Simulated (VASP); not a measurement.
# Si (Fd-3m) in VASP: a series of runs, part 3 of 4

VASP 6.6.1. The steps go on from the part before.

## Step 4: Rpa energy, PBE

Input file POSCAR:

```
Si
1.0
    0.0000000000      2.7218511865      2.7218511865
    2.7218511865      0.0000000000      2.7218511865
    2.7218511865      2.7218511865      0.0000000000
Si
2
Direct
    0.5000000000      0.5000000000      0.5000000000
    0.7500000000      0.7500000000      0.7500000000
```

Input file INCAR.step1:

```
SYSTEM = Si
  ISMEAR = 0
  SIGMA = 0.05
  EDIFF = 1E-8
  PREC = Accurate
  LASPH = .TRUE.
  LREAL = .FALSE.
  LCHARG = .FALSE.
  ENCUT = 250
  GGA = PE
  LWAVE = .TRUE.
  ALGO = Normal
```

Input file INCAR.step2:

```
SYSTEM = Si
  ISMEAR = 0
  SIGMA = 0.05
  EDIFF = 1E-8
  PREC = Accurate
  LASPH = .TRUE.
  LREAL = .FALSE.
  LCHARG = .FALSE.
  ENCUT = 250
  GGA = PE
  ALGO = Eigenval
  NELM = 1
  LWAVE = .FALSE.
  PRECFOCK = Fast
  LHFCALC = .TRUE.
  AEXX = 1.0
  ALDAC = 0.0
  AGGAC = 0.0
  HFRCUT = -1
```

Input file INCAR.step3:

```
SYSTEM = Si
  ISMEAR = 0
  SIGMA = 0.05
  EDIFF = 1E-8
  PREC = Accurate
  LASPH = .TRUE.
  LREAL = .FALSE.
  LCHARG = .FALSE.
  ENCUT = 250
  GGA = PE
  ALGO = Exact
  NELM = 1
  NBANDS = 375
  LWAVE = .TRUE.
  LOPTICS = .TRUE.
```

Input file INCAR.step4:

```
SYSTEM = Si
  ISMEAR = 0
  SIGMA = 0.05
  EDIFF = 1E-8
  PREC = Accurate
  LASPH = .TRUE.
  LREAL = .FALSE.
  LCHARG = .FALSE.
  ENCUT = 250
  GGA = PE
  ALGO = ACFDT
  NOMEGA = 12
  NBANDS = 376
  LWAVE = .FALSE.
  PRECFOCK = Fast
```

Input file KPOINTS:

```
k-points
0
Gamma
  3 3 3
```

Potentials or basis: VASP PAW PBE potentials, release 64 (Si_GW).

Run with:

```
$ cat potpaw_PBE.64/Si_GW/POTCAR > POTCAR
$ cp INCAR.step1 INCAR
$ mpirun -np 4 vasp_std > vasp.out
$ cp INCAR.step2 INCAR
$ mpirun -np 4 vasp_std > vasp.out
$ cp INCAR.step3 INCAR
$ mpirun -np 4 vasp_std > vasp.out
$ cp INCAR.step4 INCAR
$ mpirun -np 4 vasp_std > vasp.out
```

OUTCAR:

```text
SYSTEM = Si
   ISMEAR = 0
   EDIFF = 1E-8
   PREC = Accurate
   LASPH = .TRUE.
   LREAL = .FALSE.
   ENCUT = 250
   GGA = PE

   NOMEGA = 12
   PRECFOCK = Fast

 ion  position               nearest neighbor table
   1  0.500  0.500  0.500-   2 2.36   2 2.36   2 2.36   2 2.36
   2  0.750  0.750  0.750-   1 2.36   1 2.36   1 2.36   1 2.36

  LATTYP: Found a face centered cubic cell.
 ALAT       =     5.4437023730

  Lattice vectors:

 A1 = (   0.0000000000,   2.7218511865,   2.7218511865)
 A2 = (   2.7218511865,   0.0000000000,   2.7218511865)
 A3 = (   2.7218511865,   2.7218511865,   0.0000000000)

Analysis of symmetry for initial positions (statically):
=====================================================================
 Subroutine PRICEL returns:
 Original cell was already a primitive cell.

 Routine SETGRP: Setting up the symmetry group for a
 face centered cubic supercell.

 Subroutine GETGRP returns: Found 48 space group operations
 (whereof 24 operations were pure point group operations)
 out of a pool of 48 trial point group operations.

The static configuration has the point symmetry T_d .
 The point group associated with its full space group is O_h .

Analysis of symmetry for dynamics (positions and initial velocities):
=====================================================================
 Subroutine PRICEL returns:
 Original cell was already a primitive cell.

 Routine SETGRP: Setting up the symmetry group for a
 face centered cubic supercell.

 Subroutine GETGRP returns: Found 48 space group operations
 (whereof 24 operations were pure point group operations)
 out of a pool of 48 trial point group operations.

The dynamic configuration has the point symmetry T_d .
 The point group associated with its full space group is O_h .

 Subroutine INISYM returns: Found 48 space group operations
 (whereof 24 operations are pure point group operations),
 and found     1 'primitive' translations

----------------------------------------------------------------------------------------

                                     Primitive cell

  volume of cell :      40.3295
[... 93 lines left out ...]
  Thomas-Fermi vector in A             =   2.083543
   LORBIT       =      0    0 simple, 1 ext, 2 COOP (PROOUT), +10 PAW based schemes
   GGA     = PE    functional components
   LHFCALC =     T    Hartree Fock is set to
   PRECFOCK=fast      Normal, Fast or Accurate (Low or Medium for compatibility)
   ENCUT4O =  -1.0   cutoff for four orbital integrals eV
   NKREDX  =     1    reduce k-point grid by
   NKREDY  =     1    reduce k-point grid by
   NKREDZ  =     1    reduce k-point grid by
   AEXX    =    1.0000 exact exchange contribution
   HFSCREEN=    0.0000 screening length (either q_TF or 0.3 A-1)
   HFSCREENC=   0.0000 screening length for correlation (either q_TF or 0.3 A-1)
   ENCUTFOCK=  -1.0 apply spherical cutoff to Coloumb kernel
   IVDW    =     0    specifies the selected vdW correction
   LEPSILON=     F    determine dielectric tensor
   LRPA    =     F    only Hartree local field effects (RPA)

   CSHIFT  =0.1000    complex shift for real part using Kramers Kronig

   OMEGAMAX=  -1.0    maximum frequency

   LFXC                =     F    include DFT xc kernel in TD-HF and W

   LADDER              =     F    particle hole ladder diagrams for BSE/TD-HF and W (Nano-quanta)
   LRPAFORCE           =     F    calculate RPA forces

   LHARTREE            =     T    include Hartree terms (bubbles-RPA) in BSE/TD-HF

   IBSE                =     2    BSE modus: 0 exact, 1 time-evolution (store matrix), 10 time-evolution (implicit)

   KPOINT              =    -1   0   0   0    k-point index at which BSE equation is solved (and G at which response is eval.)

   LTRIPLET            =     F    triplet instead of singlet excitation (BSE only)

   ENCUTGW             = 166.7    cutoff for response function in eV
   ENCUTGWSOFT         = 133.3    soft cutoff for Coulomb kernel in GW response function in eV
   ENCUTLF             =  -1.0    cutoff for local field effects

   SCISSOR             =   0.0    scissor correction

   NOMEGA              =    12    number of frequencies

   NBANDSO             =    -1    number of bands for electron-hole treatment (occupied)

   NBANDSV             =    -1    number of bands for electron-hole treatment (virtual)
   NELMGW              =     1    number of iterations in solving QP/BSE equation
   NELMHF              =     1    number of iterations in the inner HF iteration

   ANTIRES             =     0    antiresonant part (0) no TDA (1) w=0 exact (2) accurate

   OMEGAMAX            = -30.0    maximum frequency

   CSHIFT              =  -0.1    complex shift used in evaluation of response functions

   LSPECTRAL           =     F    use spectral functions
   NKREDLFX            =     1    NKREDLFY  =   1   NKREDLFZ  =   1
 non-spin polarized calculation
 Gauss-broadening in eV      SIGMA  =   0.05
  energy-cutoff  :      250.00
  volume of cell :       40.33
 maximum number of plane-waves:       375
  NGX = 12; NGY = 12; NGZ = 12
   NGX =  9   NGY =  9   NGZ =  9

   NOMEGA  =    12    number of frequencies

   OMEGAMAX=  15.91   maximum frequency

   CSHIFT  =  0.000   complex shift used in evaluation of response functions
 maximum number of plane-waves:       202

 HEAD OF MICROSCOPIC DIELECTRIC TENSOR (INDEPENDENT PARTICLE)
 -------------------------------------
 w=     0.000     0.170
        34.1257    0.0000     -0.0000    0.0000     -0.0000    0.0000
        -0.0000    0.0000     34.1257    0.0000     -0.0000    0.0000
        -0.0000    0.0000     -0.0000    0.0000     34.1257    0.0000

      cutoff energy     smooth cutoff   RPA   correlation   Hartree contr. to MP2
---------------------------------------------------------------------------------
            166.667           133.333      -12.1658607541      -26.6916357211
            158.730           126.984      -12.1273566924      -26.6507623442
            151.172           120.937      -12.0875609596      -26.6083264239
            143.973           115.178      -12.0451215395      -26.5628360115
            137.117           109.694      -11.9979810525      -26.5120759520
            130.588           104.470      -11.9441796570      -26.4537483266
            124.369            99.495      -11.8915295528      -26.3961563648
            118.447            94.758      -11.8359840525      -26.3347409124
  linear regression
  converged value                          -12.6606037490      -27.2276563101
```

OUTCAR.step1:

```text
SYSTEM = Si
   ISMEAR = 0
   EDIFF = 1E-8
   PREC = Accurate
   LASPH = .TRUE.
   LREAL = .FALSE.
[... 250 lines left out ...]
      2.72185      2.72185      2.72185         0.000000      0.000000      0.000000
      4.08278      4.08278      4.08278        -0.000000     -0.000000     -0.000000
 -----------------------------------------------------------------------------------
    total drift:                                0.000000      0.000000      0.000000

  FREE ENERGIE OF THE ION-ELECTRON SYSTEM (eV)
  ---------------------------------------------------
  free  energy   TOTEN  =       -10.2153906204 eV

  energy  without entropy=      -10.2153906204  energy(sigma->0) =      -10.21539062
```

Run time: 34 s. Hardware: 4 MPI ranks of Intel Xeon Platinum 8259CL at 2.50GHz (Skylake/Cascade Lake), shared host; peak memory 0.13 GiB.

What came out:

```yaml
RPA_correlation_energy: -6.330 eV/atom
RPA_total_energy_per_cell: -30.800 eV
RPA_correlation_energy_per_cell: -12.661 eV
```

Caveat: the k mesh is coarse (spacing up to 0.67 Å⁻¹), so the values aren't converged.

## Step 5: Rpa energy, PBE

POSCAR is that of step 4.

INCAR.step1 is that of step 4.

INCAR.step2 is that of step 4.

INCAR.step3 is that of step 4.

INCAR.step4, as its differences from that of step 4:

```diff
@@ -15 +15,3 @@
   PRECFOCK = Fast
+  ENCUTGW = 166
+  ENCUTGWSOFT = 166
```

KPOINTS is that of step 4.

Potentials or basis: VASP PAW PBE potentials, release 64 (Si_GW).

Run with:

```
$ cat potpaw_PBE.64/Si_GW/POTCAR > POTCAR
$ cp INCAR.step1 INCAR
$ mpirun -np 4 vasp_std > vasp.out
$ cp INCAR.step2 INCAR
$ mpirun -np 4 vasp_std > vasp.out
$ cp INCAR.step3 INCAR
$ mpirun -np 4 vasp_std > vasp.out
$ cp INCAR.step4 INCAR
$ mpirun -np 4 vasp_std > vasp.out
```

OUTCAR:

```text
SYSTEM = Si
   ISMEAR = 0
   EDIFF = 1E-8
   PREC = Accurate
   LASPH = .TRUE.
   LREAL = .FALSE.
   ENCUT = 250
   GGA = PE

   NOMEGA = 12
   PRECFOCK = Fast

   ENCUTGW = 166
   ENCUTGWSOFT = 166

 ion  position               nearest neighbor table
   1  0.500  0.500  0.500-   2 2.36   2 2.36   2 2.36   2 2.36
   2  0.750  0.750  0.750-   1 2.36   1 2.36   1 2.36   1 2.36

  LATTYP: Found a face centered cubic cell.
 ALAT       =     5.4437023730

  Lattice vectors:

 A1 = (   0.0000000000,   2.7218511865,   2.7218511865)
 A2 = (   2.7218511865,   0.0000000000,   2.7218511865)
 A3 = (   2.7218511865,   2.7218511865,   0.0000000000)

Analysis of symmetry for initial positions (statically):
=====================================================================
 Subroutine PRICEL returns:
 Original cell was already a primitive cell.

 Routine SETGRP: Setting up the symmetry group for a
 face centered cubic supercell.

 Subroutine GETGRP returns: Found 48 space group operations
 (whereof 24 operations were pure point group operations)
 out of a pool of 48 trial point group operations.

The static configuration has the point symmetry T_d .
 The point group associated with its full space group is O_h .

Analysis of symmetry for dynamics (positions and initial velocities):
=====================================================================
 Subroutine PRICEL returns:
 Original cell was already a primitive cell.

 Routine SETGRP: Setting up the symmetry group for a
 face centered cubic supercell.

 Subroutine GETGRP returns: Found 48 space group operations
 (whereof 24 operations were pure point group operations)
 out of a pool of 48 trial point group operations.

The dynamic configuration has the point symmetry T_d .
 The point group associated with its full space group is O_h .

 Subroutine INISYM returns: Found 48 space group operations
 (whereof 24 operations are pure point group operations),
 and found     1 'primitive' translations

----------------------------------------------------------------------------------------

                                     Primitive cell

  volume of cell :      40.3295

  direct lattice vectors                    reciprocal lattice vectors
     0.000000000  2.721851186  2.721851186    -0.183698507  0.183698507  0.183698507
     2.721851186  0.000000000  2.721851186     0.183698507 -0.183698507  0.183698507
     2.721851186  2.721851186  0.000000000     0.183698507  0.183698507 -0.183698507

  length of vectors
     3.849278863  3.849278863  3.849278863     0.318175148  0.318175148  0.318175148

  position of ions in fractional coordinates (direct lattice)
     0.500000000  0.500000000  0.500000000
     0.750000000  0.750000000  0.750000000

  ion indices of the primitive-cell ions
   primitive index   ion index
                 1           1
                 2           2

----------------------------------------------------------------------------------------

 KPOINTS: k-points

Automatic generation of k-mesh.
 Grid dimensions read from file:
 generate k-points for:    3    3    3

 Generating k-lattice:

  Cartesian coordinates                     Fractional coordinates (reciprocal lattice)
    -0.061232836  0.061232836  0.061232836     0.333333333  0.000000000  0.000000000
     0.061232836 -0.061232836  0.061232836     0.000000000  0.333333333  0.000000000
     0.061232836  0.061232836 -0.061232836     0.000000000  0.000000000  0.333333333

  Length of vectors
     0.106058383  0.106058383  0.106058383

  Shift w.r.t. Gamma in fractional coordinates (k-lattice)
     0.000000000  0.000000000  0.000000000

 Subroutine IBZKPT returns following result:
 ===========================================

 Found      4 irreducible k-points:

 Following reciprocal coordinates:
            Coordinates               Weight
  0.000000  0.000000  0.000000      1.000000
  0.333333  0.000000  0.000000      8.000000
  0.333333  0.333333  0.000000      6.000000
 -0.333333  0.333333  0.000000     12.000000
   k-points           NKPTS =      4   k-points in BZ     NKDIM =     27   number of bands    NBANDS=    376
   number of dos      NEDOS =    301   number of ions     NIONS =      2
   total plane-waves  NPLWV =   8000
   dimension x,y,z NGX =    20 NGY =   20 NGZ =   20
   dimension x,y,z NGXF=    40 NGYF=   40 NGZF=   40
   ions per type =               2
   NGX,Y,Z   is equivalent  to a cutoff of   8.64,  8.64,  8.64 a.u.
   NGXF,Y,Z  is equivalent  to a cutoff of  17.28, 17.28, 17.28 a.u.
 SYSTEM =  Si
   PREC   = accura    normal or accurate (medium, high low for compatibility)
   ISTART =      1    job   : 0-new  1-cont  2-samecut
   ICHARG =      0    charge: 1-file 2-atom 10-const
   ISPIN  =      1    spin polarized calculation?
   LNONCOLLINEAR =      F non collinear calculations
   LSORBIT =      F    spin-orbit coupling
   LASPH  =      T    aspherical Exc in radial PAW
   ENCUT  =  250.0 eV  18.37 Ry    4.29 a.u.   4.96  4.96  4.96*2*pi/ulx,y,z
   NELM   =     60;   NELMIN=  2; NELMDL=  0     # of ELM steps
   EDIFF  = 0.1E-07   stopping-criterion for ELM
   LREAL  =      F    real-space projection
   EDIFFG = 0.1E-06   stopping-criterion for IOM
   NSW    =      0    number of steps for IOM
   IBRION =     -1    ionic relax: 0-MD 1-quasi-New 2-CG
   NFREE  =      0    steps in history (QN), initial steepest desc. (CG)
   ISIF   =      0    stress and relaxation
   ISYM   =      3    0-nonsym 1-usesym 2-fastsym
   POTIM  = 0.5000    time-step for ionic-motion
   TEBEG  =    0.0;   TEEND  =   0.0 temperature during run

   SCALEE = 1.0000    scale energy and forces
   PSTRESS=    0.0 pullay stress
   NELECT =       8.0000    total number of electrons
   NUPDOWN=      -1.0000    fix difference up-down
   EMIN   =  10.00;   EMAX   =-10.00  energy-range for DOS
   EFERMI =   0.00;   METHOD = LEGACY
   ISMEAR =     0;   SIGMA  =   0.05  broadening in eV -4-tet -1-fermi 0-gaus
   EFERMI_NEDOS =   21; number of points for ismear=-14 and -15
   IALGO  =     38    algorithm
   IMIX   =      4    mixing-type and parameters
     AMIX     =   0.40;   BMIX     =  1.00
     AMIX_MAG =   1.60;   BMIX_MAG =  1.00
  volume/ion in A,a.u.               =      20.16       136.08
  Fermi-wavevector in a.u.,A,eV,Ry     =   0.954766  1.804247 12.402783  0.911579
  Thomas-Fermi vector in A             =   2.083543
   LORBIT       =      0    0 simple, 1 ext, 2 COOP (PROOUT), +10 PAW based schemes
   GGA     = PE    functional components
   LHFCALC =     T    Hartree Fock is set to
   PRECFOCK=fast      Normal, Fast or Accurate (Low or Medium for compatibility)
   ENCUT4O =  -1.0   cutoff for four orbital integrals eV
   NKREDX  =     1    reduce k-point grid by
   NKREDY  =     1    reduce k-point grid by
   NKREDZ  =     1    reduce k-point grid by
   AEXX    =    1.0000 exact exchange contribution
   HFSCREEN=    0.0000 screening length (either q_TF or 0.3 A-1)
   HFSCREENC=   0.0000 screening length for correlation (either q_TF or 0.3 A-1)
   ENCUTFOCK=  -1.0 apply spherical cutoff to Coloumb kernel
   IVDW    =     0    specifies the selected vdW correction
   LEPSILON=     F    determine dielectric tensor
   LRPA    =     F    only Hartree local field effects (RPA)

   CSHIFT  =0.1000    complex shift for real part using Kramers Kronig

   OMEGAMAX=  -1.0    maximum frequency

   LFXC                =     F    include DFT xc kernel in TD-HF and W

   LADDER              =     F    particle hole ladder diagrams for BSE/TD-HF and W (Nano-quanta)
   LRPAFORCE           =     F    calculate RPA forces

   LHARTREE            =     T    include Hartree terms (bubbles-RPA) in BSE/TD-HF

   IBSE                =     2    BSE modus: 0 exact, 1 time-evolution (store matrix), 10 time-evolution (implicit)

   KPOINT              =    -1   0   0   0    k-point index at which BSE equation is solved (and G at which response is eval.)

   LTRIPLET            =     F    triplet instead of singlet excitation (BSE only)

   ENCUTGW             = 166.0    cutoff for response function in eV
   ENCUTGWSOFT         = 166.0    soft cutoff for Coulomb kernel in GW response function in eV
   ENCUTLF             =  -1.0    cutoff for local field effects

   SCISSOR             =   0.0    scissor correction

   NOMEGA              =    12    number of frequencies

   NBANDSO             =    -1    number of bands for electron-hole treatment (occupied)

   NBANDSV             =    -1    number of bands for electron-hole treatment (virtual)
   NELMGW              =     1    number of iterations in solving QP/BSE equation
   NELMHF              =     1    number of iterations in the inner HF iteration

   ANTIRES             =     0    antiresonant part (0) no TDA (1) w=0 exact (2) accurate

   OMEGAMAX            = -30.0    maximum frequency

   CSHIFT              =  -0.1    complex shift used in evaluation of response functions

   LSPECTRAL           =     F    use spectral functions
   NKREDLFX            =     1    NKREDLFY  =   1   NKREDLFZ  =   1
 non-spin polarized calculation
 Gauss-broadening in eV      SIGMA  =   0.05
  energy-cutoff  :      250.00
  volume of cell :       40.33
 maximum number of plane-waves:       375
  NGX = 12; NGY = 12; NGZ = 12
   NGX =  9   NGY =  9   NGZ =  9

   NOMEGA  =    12    number of frequencies

   OMEGAMAX=  15.91   maximum frequency

   CSHIFT  =  0.000   complex shift used in evaluation of response functions
 maximum number of plane-waves:       202

 HEAD OF MICROSCOPIC DIELECTRIC TENSOR (INDEPENDENT PARTICLE)
 -------------------------------------
 w=     0.000     0.170
        34.1257    0.0000     -0.0000    0.0000     -0.0000    0.0000
        -0.0000    0.0000     34.1257    0.0000     -0.0000    0.0000
        -0.0000    0.0000     -0.0000    0.0000     34.1257    0.0000

      cutoff energy     smooth cutoff   RPA   correlation   Hartree contr. to MP2
---------------------------------------------------------------------------------
            166.000           166.000      -12.2382147286      -26.7679152233
            158.095           158.095      -12.2180099243      -26.7465602409
            150.567           150.567      -12.1810738605      -26.7074171188
            143.397           143.397      -12.1480865514      -26.6724292457
            136.569           136.569      -12.0907321495      -26.6113528907
            130.065           130.065      -12.0680124637      -26.5870865997
            123.872           123.872      -12.0305384227      -26.5467290900
            117.973           117.973      -11.9621609674      -26.4726804696
  linear regression
  converged value                          -12.6521180094      -27.2105158747
```

It took 33 s on 4 MPI ranks of Intel Xeon Platinum 8259CL at 2.50GHz (Skylake/Cascade Lake), shared host; peak memory 0.13 GiB.

Results:

| Quantity | Value |
| --- | --- |
| RPA correlation energy | -6.326 eV/atom |
| RPA total energy per cell | -30.792 eV |
| RPA correlation energy per cell | -12.652 eV |

Caveat: the k mesh is coarse (spacing up to 0.67 Å⁻¹), so the values aren't converged.

(Continued in part 4 of 4.)
